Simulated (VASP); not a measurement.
# BaMg2Sb2 (P-3m1) in VASP: further runs

Runs on BaMg2Sb2. Level: r2SCAN. Tasks: single point.

Everything below comes from runs of VASP 6.6.1. Logs are shortened: lines on timing, memory, paths and dates and some standing lists are left out, and cuts for length are marked.

### 1 The cell of the first run

Symmetry: P-3m1, No. 164, trigonal system. Conventional cell: a = 4.443 Å, b = 4.443 Å, c = 7.545 Å, α = 90.00°, β = 90.00°, γ = 120.00°. Ba (site symmetry -3m) has 6 Sb at 3.24 Å and 6 Mg at 3.82 Å and 6 Ba at 4.44 Å within 4.5 Å. Within 3.6 Å of Mg (site symmetry 3m) lie 4 Sb at 2.70 to 2.73 Å and 3 Mg at 3.18 Å. Sb (site symmetry 3m) has 4 Mg at 2.70 to 2.73 Å and 3 Ba at 3.24 Å within 3.6 Å.

### 2 Single point, r2SCAN

File POSCAR:

```
BaMg2Sb2
1.0
    4.4431930714      0.0000000000      0.0000000000
   -2.2215965357      3.8479180738      0.0000000000
    0.0000000000      0.0000000000      7.5449457998
Ba Mg Sb
1 2 2
Direct
    0.0000000000      0.0000000000      0.0000000000
    0.3333333333      0.6666666667      0.6240417846
    0.6666666667      0.3333333333      0.3759582154
    0.3333333333      0.6666666667      0.2622673691
    0.6666666667      0.3333333333      0.7377326309
```

File INCAR.step1:

```
SYSTEM = BaMg2Sb2
ALGO     = Normal         ! electronic algorithm
EDIFF    = 1E-5           ! SCF threshold, eV
ENCUT    = 660            ! plane-wave cutoff, eV
GGA      = PE             ! functional
GGA_COMPAT= .FALSE.      
ISMEAR   = 0              ! smearing method
LASPH    = .TRUE.         ! aspherical terms in the spheres
LCHARG   = .FALSE.        ! write CHGCAR
LREAL    = .FALSE.        ! projectors in reciprocal space
LWAVE    = .TRUE.         ! write WAVECAR
NBANDS   = 20             ! bands
NELM     = 120            ! most SCF steps
PREC     = Accurate       ! precision mode
SIGMA    = 0.02           ! smearing width, eV
```

File INCAR.step2:

```
SYSTEM = BaMg2Sb2
ALGO     = Normal         ! electronic algorithm
EDIFF    = 1E-6           ! SCF threshold, eV
ENCUT    = 660            ! plane-wave cutoff, eV
GGA_COMPAT= .FALSE.      
ISIF     = 2              ! what is computed and relaxed
ISMEAR   = 0              ! smearing method
ISTART   = 1            
LASPH    = .TRUE.         ! aspherical terms in the spheres
LCHARG   = .FALSE.        ! write CHGCAR
LMIXTAU  = .TRUE.       
LREAL    = .FALSE.        ! projectors in reciprocal space
LWAVE    = .FALSE.        ! write WAVECAR
METAGGA  = R2SCAN         ! meta-GGA
NBANDS   = 20             ! bands
NELM     = 120            ! most SCF steps
PREC     = Accurate       ! precision mode
SIGMA    = 0.02           ! smearing width, eV
```

File KPOINTS:

```
k-points
0
G
  6 6 4
  0 0 0
```

Potentials or basis: VASP PAW PBE potentials, release 64 (Ba_sv, Mg, Sb).

Run with:

```bash
$ cat potpaw_PBE.64/Ba_sv/POTCAR potpaw_PBE.64/Mg/POTCAR potpaw_PBE.64/Sb/POTCAR > POTCAR
$ cp INCAR.step1 INCAR
$ mpirun -np 1 vasp_std > vasp.out
$ cp INCAR.step2 INCAR
$ mpirun -np 1 vasp_std > vasp.out
```

OUTCAR:

```text
SYSTEM = BaMg2Sb2
   EDIFF = 1E-6
   ENCUT = 660
   ISIF = 2
   ISMEAR = 0
   ISTART = 1
   LASPH = .TRUE.
   LREAL = .FALSE.
   METAGGA = R2SCAN
   NELM = 120
   PREC = Accurate

 ion  position               nearest neighbor table
   1  0.000  0.000  0.000-   4 3.24   5 3.24   5 3.24   4 3.24   5 3.24   4 3.24   2 3.82   3 3.82
                             2 3.82   3 3.82   3 3.82   2 3.82
   2  0.333  0.667  0.624-   5 2.70   5 2.70   5 2.70   4 2.73   3 3.18   3 3.18   3 3.18   1 3.82
                             1 3.82   1 3.82
   3  0.667  0.333  0.376-   4 2.70   4 2.70   4 2.70   5 2.73   2 3.18   2 3.18   2 3.18   1 3.82
                             1 3.82   1 3.82
   4  0.333  0.667  0.262-   3 2.70   3 2.70   3 2.70   2 2.73   1 3.24   1 3.24   1 3.24
   5  0.667  0.333  0.738-   2 2.70   2 2.70   2 2.70   3 2.73   1 3.24   1 3.24   1 3.24

  LATTYP: Found a hexagonal cell.
 ALAT       =     4.4431930714
 C/A-ratio  =     1.6980909176

  Lattice vectors:

 A1 = (   4.4431930714,   0.0000000000,   0.0000000000)
 A2 = (  -2.2215965357,   3.8479180738,   0.0000000000)
 A3 = (   0.0000000000,   0.0000000000,   7.5449457998)

Analysis of symmetry for initial positions (statically):
=====================================================================
 Subroutine PRICEL returns:
 Original cell was already a primitive cell.

 Routine SETGRP: Setting up the symmetry group for a
 hexagonal supercell.

 Subroutine GETGRP returns: Found 12 space group operations
 (whereof 12 operations were pure point group operations)
 out of a pool of 24 trial point group operations.

The static configuration has the point symmetry D_3d.

Analysis of symmetry for dynamics (positions and initial velocities):
=====================================================================
 Subroutine PRICEL returns:
 Original cell was already a primitive cell.

 Routine SETGRP: Setting up the symmetry group for a
 hexagonal supercell.

 Subroutine GETGRP returns: Found 12 space group operations
 (whereof 12 operations were pure point group operations)
 out of a pool of 24 trial point group operations.

The dynamic configuration has the point symmetry D_3d.

 Subroutine INISYM returns: Found 12 space group operations
 (whereof 12 operations are pure point group operations),
 and found     1 'primitive' translations

----------------------------------------------------------------------------------------

                                     Primitive cell

  volume of cell :     128.9963

  direct lattice vectors                    reciprocal lattice vectors
     4.443193071  0.000000000  0.000000000     0.225063369  0.129940396  0.000000000
    -2.221596536  3.847918074  0.000000000     0.000000000  0.259880793  0.000000000
     0.000000000  0.000000000  7.544945800     0.000000000  0.000000000  0.132539057

  length of vectors
     4.443193071  4.443193071  7.544945800     0.259880793  0.259880793  0.132539057

  position of ions in fractional coordinates (direct lattice)
     0.000000000  0.000000000  0.000000000
     0.333333333  0.666666667  0.624041785
     0.666666667  0.333333333  0.375958215
     0.333333333  0.666666667  0.262267369
     0.666666667  0.333333333  0.737732631

  ion indices of the primitive-cell ions
   primitive index   ion index
                 1           1
                 2           2
                 3           3
                 4           4
                 5           5

----------------------------------------------------------------------------------------

 KPOINTS: k-points

Automatic generation of k-mesh.
 Grid dimensions read from file:
 generate k-points for:    6    6    4

 Generating k-lattice:

  Cartesian coordinates                     Fractional coordinates (reciprocal lattice)
     0.037510561  0.021656733  0.000000000     0.166666667  0.000000000  0.000000000
     0.000000000  0.043313465  0.000000000     0.000000000  0.166666667  0.000000000
     0.000000000  0.000000000  0.033134764     0.000000000  0.000000000  0.250000000

  Length of vectors
     0.043313465  0.043313465  0.033134764

  Shift w.r.t. Gamma in fractional coordinates (k-lattice)
     0.000000000  0.000000000  0.000000000

 Subroutine IBZKPT returns following result:
 ===========================================

 Found     24 irreducible k-points:

 Following reciprocal coordinates:
            Coordinates               Weight
  0.000000  0.000000  0.000000      1.000000
  0.166667 -0.000000  0.000000      6.000000
  0.333333  0.000000  0.000000      6.000000
  0.500000 -0.000000  0.000000      3.000000
  0.166667  0.166667  0.000000      6.000000
  0.333333  0.166667  0.000000     12.000000
[... 16 lines left out ...]
  0.333333  0.166667  0.500000     12.000000
  0.333333  0.333333  0.500000      2.000000
   k-points           NKPTS =     24   k-points in BZ     NKDIM =     24   number of bands    NBANDS=     20
   number of dos      NEDOS =    301   number of ions     NIONS =      5
   total plane-waves  NPLWV = 102400
   dimension x,y,z NGX =    40 NGY =   40 NGZ =   64
   dimension x,y,z NGXF=    80 NGYF=   80 NGZF=  128
   ions per type =               1   2   2
   NGX,Y,Z   is equivalent  to a cutoff of  14.97, 14.97, 14.10 a.u.
   NGXF,Y,Z  is equivalent  to a cutoff of  29.93, 29.93, 28.20 a.u.
 SYSTEM =  BaMg2Sb2
   PREC   = accura    normal or accurate (medium, high low for compatibility)
   ISTART =      1    job   : 0-new  1-cont  2-samecut
   ICHARG =      0    charge: 1-file 2-atom 10-const
   ISPIN  =      1    spin polarized calculation?
   LNONCOLLINEAR =      F non collinear calculations
   LSORBIT =      F    spin-orbit coupling
   LASPH  =      T    aspherical Exc in radial PAW
   ENCUT  =  660.0 eV  48.51 Ry    6.96 a.u.   9.31  9.31 15.80*2*pi/ulx,y,z
   NELM   =    120;   NELMIN=  2; NELMDL=  0     # of ELM steps
   EDIFF  = 0.1E-05   stopping-criterion for ELM
   LREAL  =      F    real-space projection
   EDIFFG = 0.1E-04   stopping-criterion for IOM
   NSW    =      0    number of steps for IOM
   IBRION =     -1    ionic relax: 0-MD 1-quasi-New 2-CG
   NFREE  =      0    steps in history (QN), initial steepest desc. (CG)
   ISIF   =      2    stress and relaxation
   ISYM   =      2    0-nonsym 1-usesym 2-fastsym
   POTIM  = 0.5000    time-step for ionic-motion
   TEBEG  =    0.0;   TEEND  =   0.0 temperature during run
   PSTRESS=    0.0 pullay stress
   NELECT =      24.0000    total number of electrons
   NUPDOWN=      -1.0000    fix difference up-down
   EMIN   =  10.00;   EMAX   =-10.00  energy-range for DOS
   EFERMI =   0.00;   METHOD = LEGACY
   ISMEAR =     0;   SIGMA  =   0.02  broadening in eV -4-tet -1-fermi 0-gaus
   EFERMI_NEDOS =   21; number of points for ismear=-14 and -15
   IALGO  =     38    algorithm
   IMIX   =      4    mixing-type and parameters
     AMIX     =   0.40;   BMIX     =  1.00
     AMIX_MAG =   1.60;   BMIX_MAG =  1.00
  volume/ion in A,a.u.               =      25.80       174.10
  Fermi-wavevector in a.u.,A,eV,Ry     =   0.934587  1.766113 11.884037  0.873452
  Thomas-Fermi vector in A             =   2.061407
   LORBIT       =      0    0 simple, 1 ext, 2 COOP (PROOUT), +10 PAW based schemes
   METAGGA = R2SCAN    functional components
   LHFCALC =     F    Hartree Fock is set to
   AEXX    =    0.0000 exact exchange contribution
   IVDW    =     0    specifies the selected vdW correction
   LEPSILON=     F    determine dielectric tensor
   LRPA    =     F    only Hartree local field effects (RPA)
 non-spin polarized calculation
 Gauss-broadening in eV      SIGMA  =   0.02
  energy-cutoff  :      660.00
  volume of cell :      129.00
 maximum number of plane-waves:      5000
 NGX is ok and might be reduce to    40
   NGX = 19   NGY = 19   NGZ = 31

 number of electron      24.0000000 magnetization

 Free energy of the ion-electron system (eV)
  ---------------------------------------------------
  ext. energy  EPLUGINS =         0.00000000
  ---------------------------------------------------
  free energy    TOTEN  =       -89.48834007 eV

  energy without entropy =      -89.48834007  energy(sigma->0) =      -89.48834007

 E-fermi :   5.0303     XC(G=0):  -9.8195

 val. band max:        4.9257993755   @ k =   0.0000   0.0000   0.0000
 cond. band min:       5.7762404682   @ k =   0.5000  -0.0000   0.0000
 fundamental gap:      0.8504410926
 Fermi energy:         5.0302712763

 k-point     1 :       0.0000    0.0000    0.0000
  band No.  band energies     occupation
      1     -23.1826      2.00000
      2      -8.6147      2.00000
      3      -7.9525      2.00000
      4      -7.9525      2.00000
      5      -5.5075      2.00000
      6      -3.6775      2.00000
[... 12 lines left out ...]
     19       8.5953      0.00000
     20       9.5152      0.00000

 k-point     2 :       0.1667   -0.0000    0.0000
  band No.  band energies     occupation
      1     -23.1715      2.00000
      2      -8.5319      2.00000
      3      -8.1707      2.00000
      4      -7.9856      2.00000
      5      -5.1946      2.00000
      6      -3.7399      2.00000
[... 12 lines left out ...]
     19       9.5195      0.00000
     20      10.4852      0.00000

 k-point     3 :       0.3333    0.0000    0.0000
  band No.  band energies     occupation
      1     -23.1491      2.00000
      2      -8.5481      2.00000
      3      -8.3335      2.00000
      4      -8.0504      2.00000
      5      -4.5460      2.00000
      6      -3.8795      2.00000
[... 12 lines left out ...]
     19      10.4042      0.00000
     20      11.4227      0.00000

 k-point     4 :       0.5000   -0.0000    0.0000
  band No.  band energies     occupation
      1     -23.1378      2.00000
      2      -8.7002      2.00000
      3      -8.2382      2.00000
      4      -8.0822      2.00000
      5      -4.1929      2.00000
      6      -3.9254      2.00000
[... 12 lines left out ...]
     19      10.7842      0.00000
     20      11.0690      0.00000

 k-point     5 :       0.1667    0.1667    0.0000
  band No.  band energies     occupation
      1     -23.1547      2.00000
      2      -8.4139      2.00000
      3      -8.4028      2.00000
      4      -8.0714      2.00000
      5      -4.7114      2.00000
      6      -3.8365      2.00000
[... 12 lines left out ...]
     19      10.7168      0.00000
     20      11.0130      0.00000
[... 353 lines left out ...]
      6      -3.5350      2.00000
[... 12 lines left out ...]
     19      11.0987      0.00000
     20      12.6698      0.00000

 k-point    22 :       0.1667    0.1667    0.5000
  band No.  band energies     occupation
      1     -23.1547      2.00000
      2      -8.4231      2.00000
      3      -8.4047      2.00000
      4      -8.0708      2.00000
      5      -4.5573      2.00000
      6      -3.9864      2.00000
[... 12 lines left out ...]
     19      10.3029      0.00000
     20      10.8361      0.00000

 k-point    23 :       0.3333    0.1667    0.5000
  band No.  band energies     occupation
      1     -23.1378      2.00000
      2      -8.5970      2.00000
      3      -8.2652      2.00000
      4      -8.1835      2.00000
      5      -4.3751      2.00000
      6      -3.6867      2.00000
[... 12 lines left out ...]
     19      10.9628      0.00000
     20      11.1485      0.00000

 k-point    24 :       0.3333    0.3333    0.5000
  band No.  band energies     occupation
      1     -23.1322      2.00000
      2      -8.4518      2.00000
      3      -8.4518      2.00000
      4      -8.2080      2.00000
      5      -3.9652      2.00000
      6      -3.9652      2.00000
[... 12 lines left out ...]
     19      11.5500      0.00000
     20      11.5501      0.00000

------------------------ aborting loop because EDIFF is reached ----------------------------------------

  FORCE on cell =-STRESS in cart. coord.  units (eV):
  Direction    XX          YY          ZZ          XY          YZ          ZX
  --------------------------------------------------------------------------------------
  -------------------------------------------------------------------------------------
  Total       12.4959329     12.4959329     12.4711403      0.0000000     -0.0000000     -0.0000000
  in kB      155.2037255    155.2037255    154.8957919      0.0000000     -0.0000000     -0.0000000
  external PRESSURE =     155.1010810 kB  Pullay stress =       0.0000000 kB

 VOLUME and BASIS-vectors are now :
 -----------------------------------------------------------------------------
  energy-cutoff  :      660.00
  volume of cell :      129.00
      direct lattice vectors                 reciprocal lattice vectors
     4.443193071  0.000000000  0.000000000     0.225063369  0.129940396  0.000000000
    -2.221596536  3.847918074  0.000000000     0.000000000  0.259880793  0.000000000
     0.000000000  0.000000000  7.544945800     0.000000000  0.000000000  0.132539057

 POSITION                                       TOTAL-FORCE (eV/Angst)
 -----------------------------------------------------------------------------------
      0.00000      0.00000      0.00000         0.000000      0.000000      0.000000
     -0.00000      2.56528      4.70836        -0.000000     -0.000000     -0.008672
      2.22160      1.28264      2.83658        -0.000000     -0.000000      0.008672
     -0.00000      2.56528      1.97879        -0.000000     -0.000000      0.065036
      2.22160      1.28264      5.56615         0.000000      0.000000     -0.065036
 -----------------------------------------------------------------------------------
    total drift:                                0.000000     -0.000000      0.000000

  FREE ENERGIE OF THE ION-ELECTRON SYSTEM (eV)
  ---------------------------------------------------
  free  energy   TOTEN  =       -89.4883400714 eV

  energy  without entropy=      -89.4883400714  energy(sigma->0) =      -89.48834007
```

Wall time 3.7 min (1 thread of AMD EPYC 9R45 (Zen 5), shared host); peak memory 0.37 GiB.

Results:

- Free energy: -89.4883 eV
- Pressure: 15.5 GPa
- Largest force: 0.065 eV/Å
- Band gap on the k mesh: 0.85 eV (least direct gap 1.57 eV)

Forces in eV/Å, atoms in the order of the input:
```
Ba   0.000  0.000  0.000
Mg   0.000  0.000 -0.009
Mg   0.000  0.000  0.009
Sb   0.000  0.000  0.065
Sb   0.000  0.000 -0.065
```

Caveat: the cell stands under pressure; the PAW data sets were made with another functional, which shifts forces and pressure a little; spin-orbit coupling is left out, which moves the levels of the heavy elements.

[end of part 1 of 2]
